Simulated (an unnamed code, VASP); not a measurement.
**BaS: VASP beside the unnamed code**

Aim: how closely do two programs agree when they are given the same cell, functional and k mesh? The cell is taken from a series of VASP runs on this material, whose earlier steps may have relaxed, scaled or displaced it; both programs get it as it stands.

Method: plane waves, with VASP 6.6.1 beside it; single point at PBE, single point at PBE, spin-orbit coupling and band structure at PBE, in the unnamed code.

## 1. The structure

It takes space group Fm-3m (No. 225, cubic). Conventional cell: a = 6.388 Å, b = 6.388 Å, c = 6.388 Å, α = 90.00°, β = 90.00°, γ = 90.00°. Ba has 6 S at 3.19 Å nearest. Nearest to S lie 6 Ba at 3.19 Å. Farther neighbours and most contacts between anions are not listed.

Structure file:

```cif
data_structure
_symmetry_space_group_name_H-M 'P 1'
_symmetry_Int_Tables_number 1
_cell_length_a 4.5166
_cell_length_b 4.5166
_cell_length_c 4.5166
_cell_angle_alpha 60.000
_cell_angle_beta 60.000
_cell_angle_gamma 60.000
_cell_volume 65.15
loop_
_atom_site_label
_atom_site_type_symbol
_atom_site_fract_x
_atom_site_fract_y
_atom_site_fract_z
_atom_site_occupancy
Ba1 Ba 0.00000 0.00000 0.00000 1
S2 S 0.50000 0.50000 0.50000 1
```

## 2. VASP: single point, PBE

With cell and atoms fixed, the geometry can't cause a difference; cores, projectors, grids and the points listed under the comparison can.

Lines of VASP's logs that name or quote its potential files are left out.

File INCAR:

```
SYSTEM = BaS
PREC = Accurate
ENCUT = 400
EDIFF = 1E-08
NELM = 100
ISMEAR = 0
SIGMA = 0.02
LREAL = .FALSE.
ALGO = Normal
GGA = PE
NBANDS = 14
LORBIT = 11
LWAVE = .FALSE.
LCHARG = .FALSE.
KPAR = 4
```

File POSCAR:

```
BaS
1.0
    0.0000000000      3.1937500000      3.1937500000
    3.1937500000      0.0000000000      3.1937500000
    3.1937500000      3.1937500000      0.0000000000
Ba S
1 1
Direct
    0.0000000000      0.0000000000      0.0000000000
    0.5000000000      0.5000000000      0.5000000000
```

File KPOINTS:

```
Automatic mesh
0
Gamma
8 8 8
0 0 0
```

File KPOINTS_OPT:

```
points round the band edges
26
Reciprocal
  0.0000000000   0.0000000000   0.0000000000 1
  0.5000000000   0.5000000000   0.0000000000 1
 -0.0000000000  -0.0040664088  -0.0040664088 1
  0.0000000000   0.0040664088   0.0040664088 1
 -0.0040664088   0.0000000000  -0.0040664088 1
  0.0040664088   0.0000000000   0.0040664088 1
 -0.0040664088  -0.0040664088   0.0000000000 1
  0.0040664088   0.0040664088   0.0000000000 1
 -0.0000000000  -0.0152490330  -0.0152490330 1
  0.0000000000   0.0152490330   0.0152490330 1
 -0.0152490330   0.0000000000  -0.0152490330 1
  0.0152490330   0.0000000000   0.0152490330 1
 -0.0152490330  -0.0152490330   0.0000000000 1
  0.0152490330   0.0152490330   0.0000000000 1
  0.5000000000   0.4959335912  -0.0040664088 1
  0.5000000000   0.5040664088   0.0040664088 1
  0.4959335912   0.5000000000  -0.0040664088 1
  0.5040664088   0.5000000000   0.0040664088 1
  0.4959335912   0.4959335912   0.0000000000 1
  0.5040664088   0.5040664088   0.0000000000 1
  0.5000000000   0.4847509670  -0.0152490330 1
  0.5000000000   0.5152490330   0.0152490330 1
  0.4847509670   0.5000000000  -0.0152490330 1
  0.5152490330   0.5000000000   0.0152490330 1
  0.4847509670   0.4847509670   0.0000000000 1
  0.5152490330   0.5152490330   0.0000000000 1
```

PAW data sets: Ba_sv and S (PBE family, release 64).

The run is started by

```sh
> mpirun -np 4 vasp_std
```

Numbers of over 12 decimals in the logs are rounded to 6 here.

Log:

```text
[banner, memory and clock lines left out]
running    4 mpi-ranks, on    1 nodes
 distrk:  each k-point on    1 cores,    4 groups
 distr:  one band on    1 cores,    1 groups

 POSCAR found type information on POSCAR BaS
 POSCAR found :  2 types and       2 ions
 LDA part: xc-table for (Slater+PW92), standard interpolation
 POSCAR, INCAR and KPOINTS ok, starting setup
 FFT: planning ... GRIDC
 FFT: planning ... GRID_SOFT
 FFT: planning ... GRID
 WAVECAR not read
 entering main loop
       N       E                     dE             d eps       ncg     rms          rms(c)
DAV:   1     0.727888523647E+02    0.72789E+02   -0.58401E+03   812   0.800E+02
DAV:   2    -0.634723929608E+01   -0.79136E+02   -0.71924E+02  1100   0.162E+02
DAV:   3    -0.105758038225E+02   -0.42286E+01   -0.41879E+01  1076   0.394E+01
DAV:   4    -0.106624066615E+02   -0.86603E-01   -0.86560E-01  1016   0.611E+00
DAV:   5    -0.106653522721E+02   -0.29456E-02   -0.29456E-02  1126   0.956E-01    0.481E+00
DAV:   6    -0.101662455046E+02    0.49911E+00   -0.79799E-01   998   0.528E+00    0.333E+00
DAV:   7    -0.101691572086E+02   -0.29117E-02   -0.21403E-01  1060   0.255E+00    0.211E+00
DAV:   8    -0.101822473341E+02   -0.13090E-01   -0.25816E-02   910   0.110E+00    0.213E-01
DAV:   9    -0.101829846145E+02   -0.73728E-03   -0.41581E-03  1040   0.460E-01    0.146E-01
DAV:  10    -0.101838228514E+02   -0.83824E-03   -0.95505E-04   902   0.198E-01    0.425E-02
DAV:  11    -0.101839260061E+02   -0.10315E-03   -0.13431E-04   992   0.692E-02    0.163E-02
DAV:  12    -0.101839298981E+02   -0.38921E-05   -0.75379E-06   968   0.180E-02    0.541E-03
DAV:  13    -0.101839297457E+02    0.15241E-06   -0.46535E-07   998   0.413E-03    0.190E-03
DAV:  14    -0.101839297999E+02   -0.54212E-07   -0.47228E-08   992   0.147E-03    0.474E-04
DAV:  15    -0.101839297928E+02    0.71689E-08   -0.12101E-09   580   0.236E-04
   1 F= -.10183930E+02 E0= -.10183930E+02  d E =-.640739E-20
 Start KPOINTS_OPT (optional k-point list driver)
k-point batch [1-26\26]
       N       E                     dE             ncg
DAV:   1    -0.785576420270E+03   -0.74126E+04      728
DAV:   2    -0.284219721310E+04   -0.20566E+04      976
DAV:   3    -0.295503285038E+04   -0.11284E+03      874
DAV:   4    -0.295733701453E+04   -0.23042E+01      932
DAV:   5    -0.295739059560E+04   -0.53581E-01      850
DAV:   6    -0.295739204757E+04   -0.14520E-02      912
DAV:   7    -0.295739209974E+04   -0.52175E-04      884
DAV:   8    -0.295739210175E+04   -0.20069E-05      772
DAV:   9    -0.295739210183E+04   -0.80867E-07      672
DAV:  10    -0.295739210184E+04   -0.27021E-08      556
```

Parts of OUTCAR (step 2):

```text
ion  position               nearest neighbor table
   1  0.000  0.000  0.000-   2 3.19   2 3.19   2 3.19   2 3.19   2 3.19   2 3.19
   2  0.500  0.500  0.500-   1 3.19   1 3.19   1 3.19   1 3.19   1 3.19   1 3.19

  LATTYP: Found a face centered cubic cell.
 ALAT       =     6.3875000000

 Subroutine GETGRP returns: Found 48 space group operations
 (whereof 48 operations were pure point group operations)

The static configuration has the point symmetry O_h .

 Found     29 irreducible k-points:

   k-points           NKPTS =     29   k-points in BZ     NKDIM =     29   number of bands    NBANDS=     14

   dimension x,y,z NGX =    30 NGY =   30 NGZ =   30
   dimension x,y,z NGXF=    60 NGYF=   60 NGZF=   60

   ENCUT  =  400.0 eV  29.40 Ry    5.42 a.u.   7.37  7.37  7.37*2*pi/ulx,y,z

   NELECT =      16.0000    total number of electrons

 k-points in reciprocal lattice and weights: Automatic mesh
   0.00000000  0.00000000  0.00000000       0.002
   0.12500000  0.00000000  0.00000000       0.016
   0.25000000  0.00000000  0.00000000       0.016
   0.37500000  0.00000000  0.00000000       0.016
   0.50000000  0.00000000  0.00000000       0.008
   0.12500000  0.12500000  0.00000000       0.012
   0.25000000  0.12500000  0.00000000       0.047
   0.37500000  0.12500000  0.00000000       0.047
   0.50000000  0.12500000  0.00000000       0.047
[...]
-0.37500000  0.50000000  0.12500000       0.023
  -0.25000000  0.50000000  0.25000000       0.012

 average (electrostatic) potential at core
       1 -36.7256       2 -87.6786

 E-fermi :   1.5754

 k-point     1 :       0.0000    0.0000    0.0000
  band No.  band energies     occupation
    ...
      4      -9.6750      2.00000
      5      -8.9072      2.00000
      6       1.4539      2.00000
      7       1.4539      2.00000
      8       1.4539      2.00000
      9       5.0516      0.00000
     10       5.3222      0.00000
     11       5.3222      0.00000
     12       5.3222      0.00000
     13       6.2489      0.00000
    ...

 k-point     2 :       0.1250    0.0000    0.0000
  band No.  band energies     occupation
    ...
      4      -9.6807      2.00000
      5      -8.5902      2.00000
      6       1.0451      2.00000
      7       1.2437      2.00000
      8       1.2437      2.00000
      9       5.3187      0.00000
     10       5.5556      0.00000
     11       5.5556      0.00000
     12       5.6588      0.00000
     13       6.7034      0.00000
    ...

 k-point     3 :       0.2500    0.0000    0.0000
  band No.  band energies     occupation
    ...
      4      -9.6943      2.00000
      5      -8.1277      2.00000
      6       0.3058      2.00000
      7       0.8276      2.00000
      8       0.8276      2.00000
      9       5.5560      0.00000
     10       6.2082      0.00000
     11       6.2082      0.00000
     12       6.8384      0.00000
     13       7.8423      0.00000
    ...

  Total        0.5818626      0.5818626      0.5818626     -0.0000000      0.0000000     -0.0000000
  in kB       14.3086376     14.3086376     14.3086376     -0.0000000      0.0000000     -0.0000000
  external PRESSURE =      14.3086376 kB  Pullay stress =       0.0000000 kB

  energy-cutoff  :      400.00
  volume of cell :       65.15
      direct lattice vectors                 reciprocal lattice vectors
     0.000000000  3.193750000  3.193750000    -0.156555773  0.156555773  0.156555773
     3.193750000  0.000000000  3.193750000     0.156555773 -0.156555773  0.156555773
     3.193750000  3.193750000  0.000000000     0.156555773  0.156555773 -0.156555773

 POSITION                                       TOTAL-FORCE (eV/Angst)
 -----------------------------------------------------------------------------------
      0.00000      0.00000      0.00000         0.000000      0.000000      0.000000
      3.19375      3.19375      3.19375        -0.000000     -0.000000     -0.000000
 -----------------------------------------------------------------------------------
    total drift:                               -0.000000      0.000000      0.000000

  FREE ENERGIE OF THE ION-ELECTRON SYSTEM (eV)
  ---------------------------------------------------
  free  energy   TOTEN  =       -10.1839297928 eV

  energy  without entropy=      -10.1839297928  energy(sigma->0) =      -10.18392979

 total charge
# of ion       s       p       d       tot
------------------------------------------
    1        2.011   5.620   0.278   7.908
    2        1.321   2.429   0.000   3.750
--------------------------------------------------
tot          3.332   8.048   0.278  11.657

[... 3 further parts left out ...]
```

The gap is read on the k-mesh alone, so it is an upper bound where the band edges lie off the mesh. Harder data sets than Ba_sv exist (the GW ones), and pressures, volumes and forces can shift noticeably with them.

## 3. The unnamed code: single point, PBE

The unnamed code runs on its default PAW (the set named soft_2) files.

The same cell, functional, mesh and smearing now go to the unnamed code, which takes its cutoff from its data sets.

File input.yaml:

```yaml
crystal:
  lattice:
    - [0.0, 3.19375, 3.19375]
    - [3.19375, 0.0, 3.19375]
    - [3.19375, 3.19375, 0.0]
  atoms:
    - { symbol: Ba, position: [0.0, 0.0, 0.0] }
    - { symbol: S, position: [0.5, 0.5, 0.5] }
hamiltonian:
  xc: pbe
  pseudopotentials: { kind: paw }
kpoints:
  mp_grid: { grid: [8, 8, 8] }
scf:
  occupations: { method: gaussian, width: 0.02 }
  n_extra_bands: 4
output:
  forces: true
  stress: true
  eigenvalues: true
  write_density: true
  write_potential: true
  elf: true
  volumetric_format: npy
```

The run is started by

```sh
> dft run input.yaml --threads 2 --pin off --max-ram 4608MiB --backend cpu --events-out ev --progress --plain --runs-dir out
```

Log:

```text
scf.n_extra_bands = 4 over 8 filled bands (N_el = 16.0): the run solves 12 bands
Engine: dft, aarch64-unknown-linux-gnu
Pseudopotentials: kind: paw
Pseudopotential: Ba, paw, valence charge 10, recommended cutoff 420 eV (normal), Ba.paw
Pseudopotential: S, paw, valence charge 6, recommended cutoff 420 eV (normal), S.paw
Functional definition: PBE
  parameter kappa = 0.804
  parameter beta = 0.066725
  exchange = pbe_x(kappa = kappa, mu = beta*pi^2/3)
  correlation = pbe_c(beta = beta)
Crystal: 2 atoms, lattice volume = 65.153 Å³
Basis set: ecut = 420 eV, 1243 PW (Γ), exchange–correlation on 64×64×64 points (8 copies of the dense FFT grid, shifted against one another)
Bands: 12, of which v1, the nominal top of the filled ones, is band 8 counted from 1 (7 counted from 0)
Symmetry: 48 space group operations
Space group: Fm-3m (ITA 225), of the structure as read, at distance tolerance 4.0e-5 Å
k-points: 29 of 512
Non-local potential: Ba, projectors of the file, l = 0: 3, l = 1: 2, l = 2: 2, l = 3: 2
Non-local potential: S, projectors of the file, l = 0: 2, l = 1: 2, l = 2: 2
PAW form: soft (Blöchl's): semilocal exchange-correlation on the pseudo side does not see the compensation charge
PAW one-centre angular grid: Ba, 194 points (default); XC on 64 Gauss nodes
PAW one-centre angular grid: S, 110 points (default); XC on 64 Gauss nodes
Initial density: superposition of atomic densities (neutral atoms: chi_scale 0, normalization atom), corrected by the library's trained network
Initial wavefunctions: pseudopotential atomic-orbital guess
Functional: x = pbe(κ = 0.804, μ = 0.219515), c = pbe(β = 0.066725)
SCF iter   1: F=—  HF=-6855.861274 eV  |F-HF|=—  |Δ(HF+E_count)|=         —  Δρ=6.22e-4  dr2=5.97e-4  ethr=1.77e-3  ⟨swp⟩=10.0  Hψ=3009  notcnv=0
preconditioner: auto → none  [insulator: Δε(μ)=2.178 eV  Ē_g=11.940 eV  σ=0.020 eV  W_gap=1.00  n_scr=14 (ndim 8)  ℏωp=17.2 eV  f_vac=0.000  D(μ)=0.00/eV (n_scr^D=0)  ε∞_Penn≈3.1]
SCF iter   2: F=—  HF=-6855.860919 eV  |F-HF|=—  |Δ(HF+E_count)|=   3.55e-4  Δρ=2.04e-4  dr2=3.65e-5  ethr=3.73e-6  ⟨swp⟩=2.1  Hψ=881  notcnv=0
SCF iter   3: F=—  HF=-6855.860928 eV  |F-HF|=—  |Δ(HF+E_count)|=   8.71e-6  Δρ=1.09e-4  dr2=8.50e-6  ethr=2.28e-7  ⟨swp⟩=2.2  Hψ=502  notcnv=0
SCF iter   4: F=—  HF=-6855.860930 eV  |F-HF|=—  |Δ(HF+E_count)|=   2.67e-6  Δρ=7.32e-5  dr2=7.48e-6  ethr=5.31e-8  ⟨swp⟩=2.2  Hψ=510  notcnv=0
SCF iter   5: F=—  HF=-6855.860929 eV  |F-HF|=—  |Δ(HF+E_count)|=   1.17e-6  Δρ=4.60e-5  dr2=2.97e-6  ethr=4.68e-8  ⟨swp⟩=1.0  Hψ=348  notcnv=0
SCF iter   6: F=—  HF=-6855.860928 eV  |F-HF|=—  |Δ(HF+E_count)|=   7.56e-7  Δρ=1.48e-5  dr2=2.93e-7  ethr=1.85e-8  ⟨swp⟩=2.0  Hψ=428  notcnv=0
SCF iter   7: F=-6855.860928 eV  HF=-6855.860928 eV  |F-HF|=1.14e-8  |Δ(HF+E_count)|=   7.67e-8  Δρ=3.23e-6  dr2=1.42e-8  ethr=6.25e-10  ⟨swp⟩=8.5  Hψ=2010  notcnv=0
SCF 1 converged in 7 iterations: F = -6855.860928 eV  dr2 = 1.42e-8
  greatest PAW one-centre occupation: 0.955 electrons in one spin orbital (limit 2), on the Ba atom at site 0 (counted from 0), in its partial waves of l = 0
SCF converged after 7 iterations
Free energy (F): -6855.860928 eV
Harris-Foulkes:  -6855.860928 eV  (|F-HF|=1.14e-8)
Internal energy: -6855.860928 eV  (E = F + TS)
E sigma→0 (E₀):  -6855.860928 eV
Fermi energy:    6.893365 eV
--- Per-component energies (eV) ---
  E_band       = -50.915505
  E_kinetic    = 276.531161
  E_local      = -402.113934  (includes V_loc(G=0)·N_el)
  E_nonlocal   = 85.192372
  E_hartree    = 127.584942
  E_xc         = -266.703272
  E_vxc        = -224.985492  (∫ρ·V_xc dr)
  E_paw        = -5826.114631  (= ΣΔE_a)
  E_vpaw       = -40.710544  (= ΣTr[D̂ρ^β])
  E_aug_tail   = -0.000000  (compensation charges beyond the density's cutoff)
  E_ewald      = -850.237565
  E_smearing   = -0.000000  (= −TS)
  E_closure    = -0.000000  (closes the sum)
  Σ components = -6855.860928   (vs F -6855.860928, Δ=0.00e0)
--- Forces (eV/Å), atoms counted from 1 ---
  atom   1  Ba    -0.00000000     0.00000000    -0.00000000
  atom   2  S      0.00000000     0.00000000     0.00000000
  max |Σ_I F_I| component: 4.14e-30 eV/Å
--- Stress (GPa, compression-positive) ---
        0.834475       0.000000       0.000000
       -0.000000       0.834475       0.000000
        0.000000       0.000000       0.834475
  P = ⅓ Tr σ = 0.8345 GPa (8.345 kbar)
--- Band table (eV; the first three rows and the last of 29) ---
  k-point 0: bands = [... 4 lower, -4.4990, 5.7904, 5.7904, 5.7904, 9.4799, 9.7567, 9.7567, 9.7567]
  k-point 1: bands = [... 4 lower, -4.1707, 5.4033, 5.5983, 5.5983, 9.7278, 9.9769, 9.9769, 10.0724]
  k-point 2: bands = [... 4 lower, -3.7057, 4.6955, 5.2118, 5.2118, 9.9156, 10.5973, 10.5973, 11.2587]
  k-point 28: bands = [... 4 lower, -3.8539, 4.7327, 5.3674, 5.3674, 10.0873, 10.0873, 12.1573, 12.7116]
```

Wall time 2.2 s (2 threads of Arm Neoverse N1, shared host); peak memory 0.3 GiB.

The run ends at a pressure of 0.83 GPa.

## 4. Differences

Known differences besides the potentials themselves: the cutoff is 420 eV in the unnamed code and 400 eV in VASP; VASP leaves aspherical gradient terms in its spheres out (LASPH is not set), the unnamed code keeps them. Total energies have different zeros and are not compared.

Both answers:

```
              quantity  unnamed  VASP  difference
        pressure (GPa)    0.83   1.43       -0.60
gap on the k mesh (eV)   2.206  2.107      +0.099
```

A gap on the mesh is an upper bound, since the band edges may lie between its points.

## 5. Other set-ups

Further runs change the set-up of one program: the unnamed code's method, potentials or start, or VASP's data sets, cutoff or form of LDA. The table gives the unnamed code less VASP for each quantity, since a change that brings one quantity closer may part another.

```
                                       run  pressure (GPa)  gap on the k mesh (eV)
                                  as above           -0.60                   0.099
        unnamed's all-electron LAPW method           -0.60                   0.100
  unnamed's larger PAW set (cutoff 580 eV)           -0.60                    0.10
norm-conserving potentials (cutoff 770 eV)           -0.62                    0.10
```

Wall times of the further runs, in the table's order: the unnamed code 6.3 s, the unnamed code 3 s and the unnamed code 4.6 s, on 2 threads of Arm Neoverse N1, shared host.

## 6. The unnamed code: single point, PBE, spin-orbit coupling

A single point gives forces, pressure and levels at one fixed geometry, so differences don't come from the geometry; what else differs is listed under the comparison.

The cell is taken from a series of VASP runs on this material, whose earlier steps may have relaxed, scaled or displaced it; both programs get it as it stands.

input.yaml, the sections that differ from step 3:

```yaml
hamiltonian:
  xc: pbe
  pseudopotentials: { kind: paw_fr }
magnetization:
  noncollinear: true
  spin_orbit: true
scf:
  occupations: { method: gaussian, width: 0.02 }
  n_extra_bands: 8
output:
  forces: true
  stress: true
  eigenvalues: true
# crystal, kpoints: as in step 3
```

Log:

```text
[...]
non-collinear run that drives no moment, with spin-orbit: no starting moment large enough to seed its density (crystal.atoms[].spin), no starting occupations that ask for one, no magnetisation constraint and no magnetic field, so the semilocal B_xc is pinned to zero
Crystal: 2 atoms, lattice volume = 65.153 Å³
[...]
k-point 0: bands = [... 12 lower, 5.8350, 5.8350, 5.8350, 5.8350, 9.4802, 9.4802, 9.7347, 9.7347, ... 4 higher]
  k-point 1: bands = [... 12 lower, 5.5737, 5.5737, 5.6360, 5.6360, 9.7241, 9.7241, 9.9587, 9.9587, ... 4 higher]
  k-point 2: bands = [... 12 lower, 5.1850, 5.1850, 5.2380, 5.2380, 9.9129, 9.9129, 10.5838, 10.5838, ... 4 higher]
  k-point 28: bands = [... 12 lower, 5.2962, 5.2962, 5.4362, 5.4362, 10.0713, 10.0713, 10.1049, 10.1049, ... 4 higher]
[key lines of the parts left out:]
SCF converged after 7 iterations
Magnetization: |M| = 0.0000 μB,  M = (+0.0000, +0.0000, +0.0000) μB
Free energy (F): -6860.628077 eV
Fermi energy:    6.915656 eV
P = ⅓ Tr σ = 0.8243 GPa (8.243 kbar)
```

Run time: 7.2 s. Hardware: 2 threads; peak memory 0.45 GiB; 14 s of CPU time.

The run ends at a pressure of 0.82 GPa.

(Part 1 of 2 ends here.)

[Lines on the potential files, build, host, timing and source positions are cut from VASP's logs without a mark.]

[Logs are printed without paths, hosts, clocks, repeated set-up lines and the standing remarks that a program may print on its own settings, such as how far it seeks lower states.]

[Hosts, paths, dates, database ids (printed as entryN), source tags and the programs' standing remarks are cut or masked in the printed files.]
